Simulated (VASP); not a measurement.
# KMnF3 (Pm-3m) in VASP: further runs, part 2 of 3

VASP 6.6.1. The steps go on from the part before.

## Step 4: Single point, PBEsol, collinear spin, ferromagnetic start (13.74 Å³/atom)

This run uses another cell than the first one, of 13.74 Å³/atom.

Contents of INCAR:

```
ALGO = Normal
EDIFF = 1E-6
ENCUT = 520
GGA = PS
ISIF = 2
ISMEAR = 0
ISPIN = 2
LASPH = T
LCHARG = F
LMAXMIX = 4
LORBIT = 11
LREAL = F
LWAVE = F
MAGMOM = 0 4.56 0 0 0
NBANDS = 34
NELM = 150
PREC = Accurate
SIGMA = 0.02
```

Contents of KPOINTS:

```
k-points
0
Gamma
  8 8 8
```

Contents of POSCAR:

```
KMnF3
1.0
    4.0958560533      0.0000000000      0.0000000000
    0.0000000000      4.0958560533      0.0000000000
    0.0000000000      0.0000000000      4.0958560533
K Mn F
1 1 3
Direct
    0.5000000000      0.5000000000      0.5000000000
    0.0000000000      0.0000000000      0.0000000000
    0.5000000000      0.0000000000      0.0000000000
    0.0000000000      0.5000000000      0.0000000000
    0.0000000000      0.0000000000      0.5000000000
```

Potentials or basis: VASP PAW PBE potentials, release 64 (K_sv, Mn_pv, F).

Started as:

```sh
$ cat potpaw_PBE.64/K_sv/POTCAR potpaw_PBE.64/Mn_pv/POTCAR potpaw_PBE.64/F/POTCAR > POTCAR
$ mpirun -np 1 vasp_std > vasp.out
```

OUTCAR:

```text
EDIFF = 1E-6
   ENCUT = 520
   GGA = PS
   ISIF = 2
   ISMEAR = 0
   ISPIN = 2
   LASPH = T
   LORBIT = 11
   LREAL = F
   NELM = 150
   PREC = Accurate

 ion  position               nearest neighbor table
   1  0.500  0.500  0.500-
   2  0.000  0.000  0.000-   3 2.05   4 2.05   5 2.05   5 2.05   4 2.05   3 2.05
   3  0.500  0.000  0.000-   2 2.05   2 2.05
   4  0.000  0.500  0.000-   2 2.05   2 2.05
   5  0.000  0.000  0.500-   2 2.05   2 2.05

  LATTYP: Found a simple cubic cell.
 ALAT       =     4.0958560533

  Lattice vectors:

 A1 = (   4.0958560533,   0.0000000000,   0.0000000000)
 A2 = (   0.0000000000,   4.0958560533,   0.0000000000)
 A3 = (   0.0000000000,   0.0000000000,   4.0958560533)

Analysis of symmetry for initial positions (statically):
=====================================================================
 Subroutine PRICEL returns:
 Original cell was already a primitive cell.

 Routine SETGRP: Setting up the symmetry group for a
 simple cubic supercell.

 Subroutine GETGRP returns: Found 48 space group operations
 (whereof 48 operations were pure point group operations)
 out of a pool of 48 trial point group operations.

The static configuration has the point symmetry O_h .

Analysis of symmetry for dynamics (positions and initial velocities):
=====================================================================
 Subroutine PRICEL returns:
 Original cell was already a primitive cell.

 Routine SETGRP: Setting up the symmetry group for a
 simple cubic supercell.

 Subroutine GETGRP returns: Found 48 space group operations
 (whereof 48 operations were pure point group operations)
 out of a pool of 48 trial point group operations.

The dynamic configuration has the point symmetry O_h .

Analysis of structural, dynamic, and magnetic symmetry:
=====================================================================
 Subroutine PRICEL returns:
 Original cell was already a primitive cell.

 Routine SETGRP: Setting up the symmetry group for a
 simple cubic supercell.

 Subroutine GETGRP returns: Found 48 space group operations
 (whereof 48 operations were pure point group operations)
 out of a pool of 48 trial point group operations.

The overall configuration has the point symmetry O_h .

 Subroutine INISYM returns: Found 48 space group operations
 (whereof 48 operations are pure point group operations),
 and found     1 'primitive' translations

----------------------------------------------------------------------------------------

                                     Primitive cell

  volume of cell :      68.7122

  direct lattice vectors                    reciprocal lattice vectors
     4.095856053  0.000000000  0.000000000     0.244149205  0.000000000  0.000000000
     0.000000000  4.095856053  0.000000000     0.000000000  0.244149205  0.000000000
     0.000000000  0.000000000  4.095856053     0.000000000  0.000000000  0.244149205

  length of vectors
     4.095856053  4.095856053  4.095856053     0.244149205  0.244149205  0.244149205

  position of ions in fractional coordinates (direct lattice)
     0.500000000  0.500000000  0.500000000
[... 83 lines left out ...]
   NELM   =    150;   NELMIN=  2; NELMDL= -5     # of ELM steps
   EDIFF  = 0.1E-05   stopping-criterion for ELM
   LREAL  =      F    real-space projection
   EDIFFG = 0.1E-04   stopping-criterion for IOM
   NSW    =      0    number of steps for IOM
   IBRION =     -1    ionic relax: 0-MD 1-quasi-New 2-CG
   NFREE  =      0    steps in history (QN), initial steepest desc. (CG)
   ISIF   =      2    stress and relaxation
   ISYM   =      2    0-nonsym 1-usesym 2-fastsym
   POTIM  = 0.5000    time-step for ionic-motion
   TEBEG  =    0.0;   TEEND  =   0.0 temperature during run
   PSTRESS=    0.0 pullay stress
   NELECT =      43.0000    total number of electrons
   NUPDOWN=      -1.0000    fix difference up-down
   EMIN   =  10.00;   EMAX   =-10.00  energy-range for DOS
   EFERMI =   0.00;   METHOD = LEGACY
   ISMEAR =     0;   SIGMA  =   0.02  broadening in eV -4-tet -1-fermi 0-gaus
   EFERMI_NEDOS =   21; number of points for ismear=-14 and -15
   IALGO  =     38    algorithm
   IMIX   =      4    mixing-type and parameters
     AMIX     =   0.40;   BMIX     =  1.00
     AMIX_MAG =   1.60;   BMIX_MAG =  1.00
  volume/ion in A,a.u.               =      13.74        92.74
  Fermi-wavevector in a.u.,A,eV,Ry     =   1.400295  2.646174 26.678670  1.960827
  Thomas-Fermi vector in A             =   2.523270
   LORBIT       =     11    0 simple, 1 ext, 2 COOP (PROOUT), +10 PAW based schemes
   GGA     = PS    functional components
   LHFCALC =     F    Hartree Fock is set to
   AEXX    =    0.0000 exact exchange contribution
   IVDW    =     0    specifies the selected vdW correction
   LEPSILON=     F    determine dielectric tensor
   LRPA    =     F    only Hartree local field effects (RPA)
 spin polarized calculation
 Gauss-broadening in eV      SIGMA  =   0.02
  energy-cutoff  :      520.00
  volume of cell :       68.71
 maximum number of plane-waves:      1861
   NGX = 15   NGY = 15   NGZ = 15

 number of electron      42.9999989 magnetization       5.0000091

 Free energy of the ion-electron system (eV)
  ---------------------------------------------------
  ext. energy  EPLUGINS =         0.00000000
  ---------------------------------------------------
  free energy    TOTEN  =       -29.16489634 eV

  energy without entropy =      -29.16489634  energy(sigma->0) =      -29.16489634

 E-fermi :   4.0708     XC(G=0): -10.0215

 val. band max:        3.9867094619   @ k =   0.5000   0.5000   0.5000
 cond. band min:       4.9314611797   @ k =   0.0000   0.0000   0.0000
 fundamental gap:      0.9447517177
 Fermi energy:         4.0708174489

 spin component 1

 k-point     1 :       0.0000    0.0000    0.0000
  band No.  band energies     occupation
      1     -46.4298      1.00000
      2     -46.4298      1.00000
      3     -46.4298      1.00000
      4     -27.0130      1.00000
      5     -21.3779      1.00000
      6     -20.8781      1.00000
[... 853 lines left out ...]
     32      12.9036      0.00000
     33      13.1235      0.00000

 [... further k-points ...]

 spin component 2

 k-point     1 :       0.0000    0.0000    0.0000
  band No.  band energies     occupation
      1     -41.5689      1.00000
      2     -41.5689      1.00000
      3     -41.5689      1.00000
      4     -27.0120      1.00000
      5     -21.1904      1.00000
      6     -20.7012      1.00000
[... 853 lines left out ...]
     32      13.1906      0.00000
     33      14.2877      0.00000

 [... further k-points ...]

 [bands above 33 left out]

------------------------ aborting loop because EDIFF is reached ----------------------------------------

  FORCE on cell =-STRESS in cart. coord.  units (eV):
  Direction    XX          YY          ZZ          XY          YZ          ZX
  --------------------------------------------------------------------------------------
  -------------------------------------------------------------------------------------
  Total        2.1693261      2.1693261      2.1693261      0.0000000      0.0000000      0.0000000
  in kB       50.5826264     50.5826264     50.5826264      0.0000000      0.0000000      0.0000000
  external PRESSURE =      50.5826264 kB  Pullay stress =       0.0000000 kB

 VOLUME and BASIS-vectors are now :
 -----------------------------------------------------------------------------
  energy-cutoff  :      520.00
  volume of cell :       68.71
      direct lattice vectors                 reciprocal lattice vectors
     4.095856053  0.000000000  0.000000000     0.244149205  0.000000000  0.000000000
     0.000000000  4.095856053  0.000000000     0.000000000  0.244149205  0.000000000
     0.000000000  0.000000000  4.095856053     0.000000000  0.000000000  0.244149205

 POSITION                                       TOTAL-FORCE (eV/Angst)
 -----------------------------------------------------------------------------------
      2.04793      2.04793      2.04793         0.000000      0.000000      0.000000
      0.00000      0.00000      0.00000         0.000000      0.000000      0.000000
      2.04793      0.00000      0.00000         0.000000      0.000000      0.000000
      0.00000      2.04793      0.00000         0.000000      0.000000      0.000000
      0.00000      0.00000      2.04793         0.000000      0.000000      0.000000
 -----------------------------------------------------------------------------------
    total drift:                                0.000000     -0.000000      0.000000

  FREE ENERGIE OF THE ION-ELECTRON SYSTEM (eV)
  ---------------------------------------------------
  free  energy   TOTEN  =       -29.1648963435 eV

  energy  without entropy=      -29.1648963435  energy(sigma->0) =      -29.16489634

 total charge

# of ion       s       p       d       tot
------------------------------------------
    1        1.952   5.572   0.023   7.547
    2        0.196   6.196   5.012  11.403
    3        1.732   4.363   0.000   6.095
    4        1.732   4.363   0.000   6.095
    5        1.732   4.363   0.000   6.095
--------------------------------------------------
tot          7.344  24.856   5.035  37.235

 magnetization (x)

# of ion       s       p       d       tot
------------------------------------------
    1       -0.000   0.000   0.000   0.001
    2        0.027   0.028   4.494   4.549
    3        0.008   0.066   0.000   0.074
    4        0.008   0.066   0.000   0.074
    5        0.008   0.066   0.000   0.074
--------------------------------------------------
tot          0.049   0.227   4.495   4.771
```

Run time: 88 s. Hardware: 1 thread of Oxide Virtual Turin-like, shared host; peak memory 0.23 GiB.

What came out:

```
Free energy                                           : -29.1649 eV
Pressure                                              : 5.1 GPa
Band gap on the k mesh                                : 0.94 eV (least direct gap 1.70 eV)
Net moment                                            : 5.00 μB per cell
Site moments                                          : K +0.00; Mn +4.55; F +0.07 μB
Valence electrons inside the program's atomic spheres : K 7.55; Mn 11.40; F 6.09
```

Levels at points of the mesh, in eV from the valence-band top:
Spin up:
| k point | band 20 | band 21 | band 22 | band 23 | band 24 | band 25 | band 26 | band 27 | band 28 | band 29 |
| --- | --- | --- | --- | --- | --- | --- | --- | --- | --- | --- |
| (0.00, 0.00, 0.00) | -3.09 | -3.09 | -3.09 | -2.29 | -2.29 | 0.94 | 4.51 | 4.51 | 7.01 | 7.01 |
| (0.50, 0.00, 0.00) | -3.06 | -2.41 | -2.41 | -2.28 | -1.20 | 4.03 | 4.19 | 5.43 | 6.91 | 6.91 |
| (0.50, 0.50, 0.00) | -2.41 | -2.41 | -2.07 | -1.84 | 0.00 | 4.93 | 5.85 | 6.28 | 6.28 | 7.31 |
| (0.50, 0.50, 0.50) | -2.06 | -2.06 | -2.06 | 0.00 | 0.00 | 4.55 | 4.55 | 4.55 | 7.65 | 8.33 |
Spin down:
| k point | band 15 | band 16 | band 17 | band 18 | band 19 | band 20 | band 21 | band 22 | band 23 | band 24 |
| --- | --- | --- | --- | --- | --- | --- | --- | --- | --- | --- |
| (0.00, 0.00, 0.00) | -5.95 | -5.95 | -5.72 | -5.72 | -5.72 | 1.09 | 1.09 | 1.09 | 1.49 | 2.08 |
| (0.50, 0.00, 0.00) | -6.30 | -6.30 | -6.16 | -5.88 | -5.88 | 1.17 | 1.71 | 1.71 | 2.12 | 2.66 |
| (0.50, 0.50, 0.00) | -6.44 | -6.44 | -6.21 | -6.21 | -5.39 | 1.70 | 1.70 | 2.11 | 2.34 | 3.91 |
| (0.50, 0.50, 0.50) | -7.13 | -7.13 | -5.38 | -5.38 | -5.38 | 2.14 | 2.14 | 2.14 | 3.91 | 3.91 |

Caveat: the cell stands under pressure; the PAW data sets were made with another functional, which shifts forces and pressure a little; a cell with one magnetic atom can't hold antiferromagnetic order, which such compounds often take. A k mesh can miss the band edges.

(Continued in part 3 of 3.)
